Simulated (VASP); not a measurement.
# Ti2NiS4 (C2/m) in VASP: further runs

One crystal, Ti2NiS4, is run at these levels: LDA; tasks: single point.

Program: VASP 6.6.1. These are calculated values, not measurements. Logs are shortened: lines on timing, memory, paths and dates and some standing lists are left out, and cuts for length are marked.

### Step 1. The structure

It takes space group C2/m (No. 12, monoclinic). Conventional cell: a = 12.752 Å, b = 3.411 Å, c = 5.899 Å, α = 90.00°, β = 117.44°, γ = 90.00°. Ni (site symmetry 2/m) has 6 S at 2.36 to 2.41 Å as nearest neighbours. Around Ti (site symmetry m) lie 6 S at 2.41 to 2.48 Å. Around S (site symmetry m) lie 2 Ni at 2.41 Å and 3 Ti at 2.43 to 2.48 Å. Around S (site symmetry m) lie 1 Ni at 2.36 Å and 3 Ti at 2.41 to 2.44 Å.

The cell comes from a database or a generator and needn't be the stable form of this composition.

### Step 2. Single point, LDA, collinear spin, ferromagnetic start

The input, INCAR:

```
SYSTEM = Ti2NiS4
PREC = Accurate
ENCUT = 500
EDIFF = 1E-7
ISMEAR = 0
SIGMA = 0.02
LREAL = .FALSE.
LASPH = .TRUE.
NELM = 150
ALGO = Fast
ISIF = 2
LWAVE = .FALSE.
LCHARG = .TRUE.
ISPIN = 2
MAGMOM = 1 1 1 0 0 0 0
LORBIT = 11
LMAXMIX = 4
GGA = CA
LELF = .TRUE.
LVHAR = .TRUE.
NBANDS = 34
```

The input, KPOINTS:

```
regular mesh
0
G
  8 8 5
  0 0 0
```

The input, POSCAR:

```
Ti2NiS4
6.6003
    0.966040064452     -0.258371177825      0.000000000000
    0.966040064452      0.258371177825      0.000000000000
   -0.411760974486      0.000000000000      0.793179800297
Ni Ti S
1 2 4
Direct
    0.0000000000      0.0000000000      0.0000000000
    0.7429684900      0.7429684900      0.7363422800
    0.2570315100      0.2570315100      0.2636577200
    0.6241076300      0.6241076300      0.9618626400
    0.3758923700      0.3758923700      0.0381373600
    0.8799322900      0.8799322900      0.5522958800
    0.1200677100      0.1200677100      0.4477041200
```

Potentials or basis: VASP PAW LDA potentials, release 64 (Ni, Ti, S).

Started as:

```sh
> cat potpaw_LDA.64/Ni/POTCAR potpaw_LDA.64/Ti/POTCAR potpaw_LDA.64/S/POTCAR > POTCAR
> mpirun -np 1 vasp_std > vasp.out
```

OUTCAR:

```text
SYSTEM = Ti2NiS4
   PREC = Accurate
   ENCUT = 500
   EDIFF = 1E-7
   ISMEAR = 0
   LREAL = .FALSE.
   LASPH = .TRUE.
   NELM = 150
   ISIF = 2
   ISPIN = 2
   LORBIT = 11
   GGA = CA

 ion  position               nearest neighbor table
   1  0.000  0.000  0.000-   6 2.36   7 2.36   4 2.41   4 2.41   5 2.41   5 2.41   2 2.91   3 2.91

   2  0.743  0.743  0.736-   7 2.41   7 2.41   4 2.43   6 2.44   5 2.48   5 2.48   1 2.91
   3  0.257  0.257  0.264-   6 2.41   6 2.41   5 2.43   7 2.44   4 2.48   4 2.48   1 2.91
   4  0.624  0.624  0.962-   1 2.41   1 2.41   2 2.43   3 2.48   3 2.48
   5  0.376  0.376  0.038-   1 2.41   1 2.41   3 2.43   2 2.48   2 2.48
   6  0.880  0.880  0.552-   1 2.36   3 2.41   3 2.41   2 2.44
   7  0.120  0.120  0.448-   1 2.36   2 2.41   2 2.41   3 2.44

  LATTYP: Found a base centered monoclinic cell.
 ALAT       =    12.7523084748
 B/A-ratio  =     0.2674538949
 C/A-ratio  =     0.4625531289
 COS(beta)  =    -0.4607426609

  Lattice vectors:

 A1 = (   6.3761542374,  -1.7053272850,   0.0000000000)
 A2 = (   6.3761542374,   1.7053272850,   0.0000000000)
 A3 = (  -2.7177459599,   0.0000000000,   5.2352246359)

Analysis of symmetry for initial positions (statically):
=====================================================================
 Subroutine PRICEL returns:
 Original cell was already a primitive cell.

 Routine SETGRP: Setting up the symmetry group for a
 base centered monoclinic supercell.

 Subroutine GETGRP returns: Found  4 space group operations
 (whereof  4 operations were pure point group operations)
 out of a pool of  4 trial point group operations.

The static configuration has the point symmetry C_2h.

Analysis of symmetry for dynamics (positions and initial velocities):
=====================================================================
 Subroutine PRICEL returns:
 Original cell was already a primitive cell.

 Routine SETGRP: Setting up the symmetry group for a
 base centered monoclinic supercell.

 Subroutine GETGRP returns: Found  4 space group operations
 (whereof  4 operations were pure point group operations)
 out of a pool of  4 trial point group operations.

The dynamic configuration has the point symmetry C_2h.

Analysis of structural, dynamic, and magnetic symmetry:
=====================================================================
 Subroutine PRICEL returns:
 Original cell was already a primitive cell.

 Routine SETGRP: Setting up the symmetry group for a
 base centered monoclinic supercell.

 Subroutine GETGRP returns: Found  4 space group operations
 (whereof  4 operations were pure point group operations)
 out of a pool of  4 trial point group operations.

The overall configuration has the point symmetry C_2h.

 Subroutine INISYM returns: Found  4 space group operations
 (whereof  4 operations are pure point group operations),
 and found     1 'primitive' translations

----------------------------------------------------------------------------------------

                                     Primitive cell

  volume of cell :     113.8497

  direct lattice vectors                    reciprocal lattice vectors
     6.376154237 -1.705327285  0.000000000     0.078417175 -0.293198851  0.040708465
     6.376154237  1.705327285  0.000000000     0.078417175  0.293198851  0.040708465
    -2.717745960  0.000000000  5.235224636     0.000000000  0.000000000  0.191013771

  length of vectors
     6.600263935  6.600263935  5.898620185     0.306222139  0.306222139  0.191013771

  position of ions in fractional coordinates (direct lattice)
     0.000000000  0.000000000  0.000000000
     0.742968490  0.742968490  0.736342280
     0.257031510  0.257031510  0.263657720
     0.624107630  0.624107630  0.961862640
     0.375892370  0.375892370  0.038137360
     0.879932290  0.879932290  0.552295880
     0.120067710  0.120067710  0.447704120

  ion indices of the primitive-cell ions
   primitive index   ion index
                 1           1
                 2           2
                 3           3
                 4           4
                 5           5
                 6           6
                 7           7

----------------------------------------------------------------------------------------

 KPOINTS: regular mesh

Automatic generation of k-mesh.
 Grid dimensions read from file:
 generate k-points for:    8    8    5

 Generating k-lattice:

  Cartesian coordinates                     Fractional coordinates (reciprocal lattice)
     0.009802147 -0.036649856  0.005088558     0.125000000  0.000000000  0.000000000
     0.009802147  0.036649856  0.005088558     0.000000000  0.125000000  0.000000000
     0.000000000  0.000000000  0.038202754     0.000000000  0.000000000  0.200000000

  Length of vectors
     0.038277767  0.038277767  0.038202754

  Shift w.r.t. Gamma in fractional coordinates (k-lattice)
     0.000000000  0.000000000  0.000000000

 Subroutine IBZKPT returns following result:
 ===========================================

 Found     93 irreducible k-points:

 Following reciprocal coordinates:
            Coordinates               Weight
  0.000000  0.000000  0.000000      1.000000
  0.125000  0.000000  0.000000      4.000000
  0.250000  0.000000  0.000000      4.000000
  0.375000  0.000000  0.000000      4.000000
  0.500000  0.000000  0.000000      2.000000
  0.125000  0.125000  0.000000      2.000000
[... 16 lines left out ...]
  0.125000  0.000000  0.200000      4.000000
  0.250000  0.000000  0.200000      4.000000
 [... further k-points ...]
   k-points           NKPTS =     93   k-points in BZ     NKDIM =     93   number of bands    NBANDS=     34
   number of dos      NEDOS =    301   number of ions     NIONS =      7
   total plane-waves  NPLWV = 110592
   dimension x,y,z NGX =    48 NGY =   48 NGZ =   48
   dimension x,y,z NGXF=    96 NGYF=   96 NGZF=   96
   ions per type =               1   2   4
   NGX,Y,Z   is equivalent  to a cutoff of  12.09, 12.09, 13.53 a.u.
   NGXF,Y,Z  is equivalent  to a cutoff of  24.18, 24.18, 27.06 a.u.
 SYSTEM =  Ti2NiS4
   PREC   = accura    normal or accurate (medium, high low for compatibility)
   ISTART =      0    job   : 0-new  1-cont  2-samecut
   ICHARG =      2    charge: 1-file 2-atom 10-const
   ISPIN  =      2    spin polarized calculation?
   LNONCOLLINEAR =      F non collinear calculations
   LSORBIT =      F    spin-orbit coupling
   LASPH  =      T    aspherical Exc in radial PAW
   ENCUT  =  500.0 eV  36.75 Ry    6.06 a.u.  12.03 12.03 10.75*2*pi/ulx,y,z
   NELM   =    150;   NELMIN=  2; NELMDL= -5     # of ELM steps
   EDIFF  = 0.1E-06   stopping-criterion for ELM
   LREAL  =      F    real-space projection
   EDIFFG = 0.1E-05   stopping-criterion for IOM
   NSW    =      0    number of steps for IOM
   IBRION =     -1    ionic relax: 0-MD 1-quasi-New 2-CG
   NFREE  =      0    steps in history (QN), initial steepest desc. (CG)
   ISIF   =      2    stress and relaxation
   ISYM   =      2    0-nonsym 1-usesym 2-fastsym
   POTIM  = 0.5000    time-step for ionic-motion
   TEBEG  =    0.0;   TEEND  =   0.0 temperature during run
   PSTRESS=    0.0 pullay stress
   NELECT =      42.0000    total number of electrons
   NUPDOWN=      -1.0000    fix difference up-down
   EMIN   =  10.00;   EMAX   =-10.00  energy-range for DOS
   EFERMI =   0.00;   METHOD = LEGACY
   ISMEAR =     0;   SIGMA  =   0.02  broadening in eV -4-tet -1-fermi 0-gaus
   EFERMI_NEDOS =   21; number of points for ismear=-14 and -15
   IALGO  =     68    algorithm
   IMIX   =      4    mixing-type and parameters
     AMIX     =   0.40;   BMIX     =  1.00
     AMIX_MAG =   1.60;   BMIX_MAG =  1.00
  volume/ion in A,a.u.               =      16.26       109.76
  Fermi-wavevector in a.u.,A,eV,Ry     =   1.174124  2.218773 18.756545  1.378567
  Thomas-Fermi vector in A             =   2.310526
   LORBIT       =     11    0 simple, 1 ext, 2 COOP (PROOUT), +10 PAW based schemes
   GGA     = CA    functional components
   LHFCALC =     F    Hartree Fock is set to
   AEXX    =    0.0000 exact exchange contribution
   IVDW    =     0    specifies the selected vdW correction
   LEPSILON=     F    determine dielectric tensor
   LRPA    =     F    only Hartree local field effects (RPA)
 spin polarized calculation
 RMM-DIIS sequential band-by-band and
 Gauss-broadening in eV      SIGMA  =   0.02
  energy-cutoff  :      500.00
  volume of cell :      113.85
 maximum number of plane-waves:      2920
   NGX = 25   NGY = 25   NGZ = 21

 number of electron      41.9999995 magnetization       0.0546983

 number of electron      41.9999995 magnetization      -0.0006092

 Free energy of the ion-electron system (eV)
  ---------------------------------------------------
  ext. energy  EPLUGINS =         0.00000000
  ---------------------------------------------------
  free energy    TOTEN  =       -51.06962424 eV

  energy without entropy =      -51.06923771  energy(sigma->0) =      -51.06943097

 E-fermi :   5.7477     XC(G=0): -11.0850

 val. band max:        5.7345609508   @ k =  -0.1250  -0.1250   0.2000
 cond. band min:       5.7493987475   @ k =   0.5000   0.0000   0.4000
 fundamental gap:      0.0148377967
 Fermi energy:         5.7477270772

 spin component 1

 k-point     1 :       0.0000    0.0000    0.0000
  band No.  band energies     occupation
      1      -9.0127      1.00000
      2      -7.3374      1.00000
      3      -7.1218      1.00000
      4      -6.9218      1.00000
      5      -1.2764      1.00000
      6      -0.5458      1.00000
[... 25 lines left out ...]
     32       9.6582      0.00000
     33      10.6133      0.00000

 k-point     2 :       0.1250    0.0000    0.0000
  band No.  band energies     occupation
      1      -8.8609      1.00000
      2      -7.2987      1.00000
      3      -7.0801      1.00000
      4      -6.9146      1.00000
      5      -1.0638      1.00000
      6      -0.3830      1.00000
[... 784 lines left out ...]
 k-point    24 :       0.2500    0.0000    0.2000
  band No.  band energies     occupation
      1      -8.2722      1.00000
      2      -7.2734      1.00000
      3      -7.1515      1.00000
      4      -6.9286      1.00000
      5      -0.3594      1.00000
      6       0.0481      1.00000
[... 25 lines left out ...]
     32      11.3075      0.00000
     33      11.7962      0.00000

 [... further k-points ...]

 spin component 2

 k-point     1 :       0.0000    0.0000    0.0000
  band No.  band energies     occupation
      1      -9.0127      1.00000
      2      -7.3375      1.00000
      3      -7.1218      1.00000
      4      -6.9219      1.00000
      5      -1.2765      1.00000
      6      -0.5459      1.00000
[... 25 lines left out ...]
     32       9.6582      0.00000
     33      10.6160      0.00000

 k-point     2 :       0.1250    0.0000    0.0000
  band No.  band energies     occupation
      1      -8.8610      1.00000
      2      -7.2988      1.00000
      3      -7.0801      1.00000
      4      -6.9147      1.00000
      5      -1.0639      1.00000
      6      -0.3830      1.00000
[... 784 lines left out ...]
 k-point    24 :       0.2500    0.0000    0.2000
  band No.  band energies     occupation
      1      -8.2722      1.00000
      2      -7.2735      1.00000
      3      -7.1516      1.00000
      4      -6.9286      1.00000
      5      -0.3594      1.00000
      6       0.0480      1.00000
[... 25 lines left out ...]
     32      11.3076      0.00000
     33      11.7961      0.00000

 [... further k-points ...]

 [bands above 33 left out]

------------------------ aborting loop because EDIFF is reached ----------------------------------------

  FORCE on cell =-STRESS in cart. coord.  units (eV):
  Direction    XX          YY          ZZ          XY          YZ          ZX
  --------------------------------------------------------------------------------------
  -------------------------------------------------------------------------------------
  Total       -6.2758543     -6.3627036     -6.4854474      0.0000000      0.0000000      0.0824104
  in kB      -88.3184759    -89.5406824    -91.2680244      0.0000000      0.0000000      1.1597402
  external PRESSURE =     -89.7090609 kB  Pullay stress =       0.0000000 kB

 VOLUME and BASIS-vectors are now :
 -----------------------------------------------------------------------------
  energy-cutoff  :      500.00
  volume of cell :      113.85
      direct lattice vectors                 reciprocal lattice vectors
     6.376154237 -1.705327285  0.000000000     0.078417175 -0.293198851  0.040708465
     6.376154237  1.705327285  0.000000000     0.078417175  0.293198851  0.040708465
    -2.717745960  0.000000000  5.235224636     0.000000000  0.000000000  0.191013771

 POSITION                                       TOTAL-FORCE (eV/Angst)
 -----------------------------------------------------------------------------------
      0.00000      0.00000      0.00000        -0.000000      0.000000      0.000000
      7.47337      0.00000      3.85492         0.129163      0.000000      0.133686
      2.56119      0.00000      1.38031        -0.129163      0.000000     -0.133686
      5.34471      0.00000      5.03557        -0.123633      0.000000      0.105909
      4.68985      0.00000      0.19966         0.123633      0.000000     -0.105909
      9.72017      0.00000      2.89139        -0.096610      0.000000      0.207425
      0.31439      0.00000      2.34383         0.096610      0.000000     -0.207425
 -----------------------------------------------------------------------------------
    total drift:                               -0.000000      0.000000     -0.000000

  FREE ENERGIE OF THE ION-ELECTRON SYSTEM (eV)
  ---------------------------------------------------
  free  energy   TOTEN  =       -51.0696242391 eV

  energy  without entropy=      -51.0692377065  energy(sigma->0) =      -51.06943097

 total charge

# of ion       s       p       d       tot
------------------------------------------
    1        0.367   0.434   8.443   9.244
    2        0.424   0.696   2.550   3.671
    3        0.424   0.696   2.550   3.671
    4        1.332   2.365   0.000   3.697
    5        1.332   2.365   0.000   3.697
    6        1.340   2.371   0.000   3.711
    7        1.340   2.371   0.000   3.711
--------------------------------------------------
tot          6.560  11.298  13.543  31.401

 magnetization (x)

# of ion       s       p       d       tot
------------------------------------------
    1       -0.000  -0.000  -0.001  -0.001
    2        0.000  -0.000   0.000   0.000
    3        0.000  -0.000   0.000   0.000
    4       -0.000  -0.000   0.000  -0.000
    5       -0.000  -0.000   0.000  -0.000
    6       -0.000  -0.000   0.000  -0.000
    7       -0.000  -0.000   0.000  -0.000
--------------------------------------------------
tot         -0.000  -0.000  -0.000  -0.000
```

Wall time 11 min (1 thread of Intel Xeon 6975P-C (Granite Rapids), shared host); peak memory 0.63 GiB.

Results:

```yaml
Free_energy: -51.0696 eV
Pressure: -9.0 GPa
Largest_force: 0.229 eV/Å
Band_gap_on_the_k_mesh: none (metal or under the smearing width)
Net_moment: 0.00 μB per cell
Valence_electrons_inside_the_program's_atomic_spheres: Ni 9.24; Ti 3.67; S 3.70, 3.71
```

Forces on the atoms (eV/Å):
```
Ni   0.000  0.000  0.000
Ti   0.129  0.000  0.134
Ti  -0.129  0.000 -0.134
S   -0.124  0.000  0.106
S    0.124  0.000 -0.106
S   -0.097  0.000  0.207
S    0.097  0.000 -0.207
```

With open d or f shells a metallic result of LDA can be an artefact of self-interaction; +U or a hybrid may open a gap.

### Step 3. Single point, LDA, collinear spin, ferromagnetic start

The input, run.py:

```python
from ase.calculators.vasp import Vasp
from ase.dft.bandgap import bandgap
from ase.io import read

atoms = read('Ti2NiS4.xyz')
atoms.set_initial_magnetic_moments([1.0, 1.0, 1.0, 0.0, 0.0, 0.0, 0.0])
calc = Vasp(
    directory='calc',
    xc='lda',
    pp='LDA',
    setups='minimal',
    prec='Accurate',
    encut=500,
    ediff=1e-06,
    ismear=0,
    sigma=0.02,
    lreal=False,
    lasph=True,
    nelm=150,
    algo='Normal',
    isif=2,
    lwave=False,
    lcharg=False,
    ispin=2,
    lorbit=11,
    lmaxmix=4,
    kpts=[8, 8, 5],
    gamma=True,
)
atoms.calc = calc

print('energy (eV):', atoms.get_potential_energy())
print('free energy (eV):', atoms.get_potential_energy(force_consistent=True))
print('forces (eV/A):')
print(atoms.get_forces())
print('stress (eV/A^3, Voigt):', atoms.get_stress())
print('Fermi level (eV):', calc.get_fermi_level())
print('moment (muB):', atoms.get_magnetic_moment())
print('site moments (muB):', atoms.get_magnetic_moments())
gap, top, bottom = bandgap(calc)
print('band gap (eV):', gap, 'from (spin, k, band)', top, 'to', bottom)
```

The input, Ti2NiS4.xyz:

```xyz
7
Lattice="6.3761542374 -1.7053272850 0.0000000000 6.3761542374 1.7053272850 0.0000000000 -2.7177459599 0.0000000000 5.2352246359" Properties=species:S:1:pos:R:3 pbc="T T T"
Ni     0.0000000000      0.0000000000      0.0000000000
Ti     7.4733721150      0.0000000000      3.8549172447
Ti     2.5611903999      0.0000000000      1.3803073912
S      5.3447147154      0.0000000000      5.0355669893
S      4.6898477995      0.0000000000      0.1996576466
S      9.7201681025      0.0000000000      2.8913929973
S      0.3143944124      0.0000000000      2.3438316386
```

Potentials or basis: VASP PAW LDA potentials, release 64 (Ni, Ti, S).

Started as:

```sh
> python run.py
```

Wall time 8 min (1 thread of Intel Xeon 6975P-C (Granite Rapids), shared host); peak memory 0.57 GiB.

It converged, with:

| Quantity | Value |
| --- | --- |
| Free energy | -51.0696 eV |
| Pressure | -9.0 GPa |
| Largest force | 0.229 eV/Å |
| Band gap on the k mesh | none (metal or under the smearing width) |
| Net moment | 0.00 μB per cell |
| Valence electrons inside the program's atomic spheres | Ni 9.24; Ti 3.67; S 3.70, 3.71 |

Forces on the atoms (eV/Å):
```
Ni   0.000  0.000  0.000
Ti   0.129  0.000  0.134
Ti  -0.129  0.000 -0.134
S   -0.123  0.000  0.106
S    0.123  0.000 -0.106
S   -0.097  0.000  0.207
S    0.097  0.000 -0.207
```

Stress tensor (GPa, compression positive):
```
-8.86  0.00  0.12
 0.00 -8.99  0.00
 0.12  0.00 -9.16
```

Levels at points of the mesh, in eV from the Fermi level:
Spin up:
```tsv
k point	band 18	band 19	band 20	band 21	band 22	band 23	band 24	band 25
(0.00, 0.00, 0.00)	-0.87	-0.85	-0.65	-0.51	-0.39	0.37	0.58	0.85
(0.50, 0.00, 0.00)	-1.42	-1.27	-0.94	-0.17	0.57	0.72	0.96	1.49
(0.50, 0.50, 0.00)	-1.44	-1.33	-0.23	0.17	0.19	0.32	0.68	0.83
```
Spin down:
```csv
k point,band 19,band 20,band 21,band 22,band 23,band 24
"(0.00, 0.00, 0.00)",-0.85,-0.65,-0.51,-0.39,0.37,0.58
"(0.50, 0.00, 0.00)",-1.27,-0.94,-0.17,0.57,0.72,0.96
"(0.50, 0.50, 0.00)",-1.33,-0.23,0.17,0.19,0.32,0.68
```

With open d or f shells a metallic result of LDA can be an artefact of self-interaction; +U or a hybrid may open a gap.
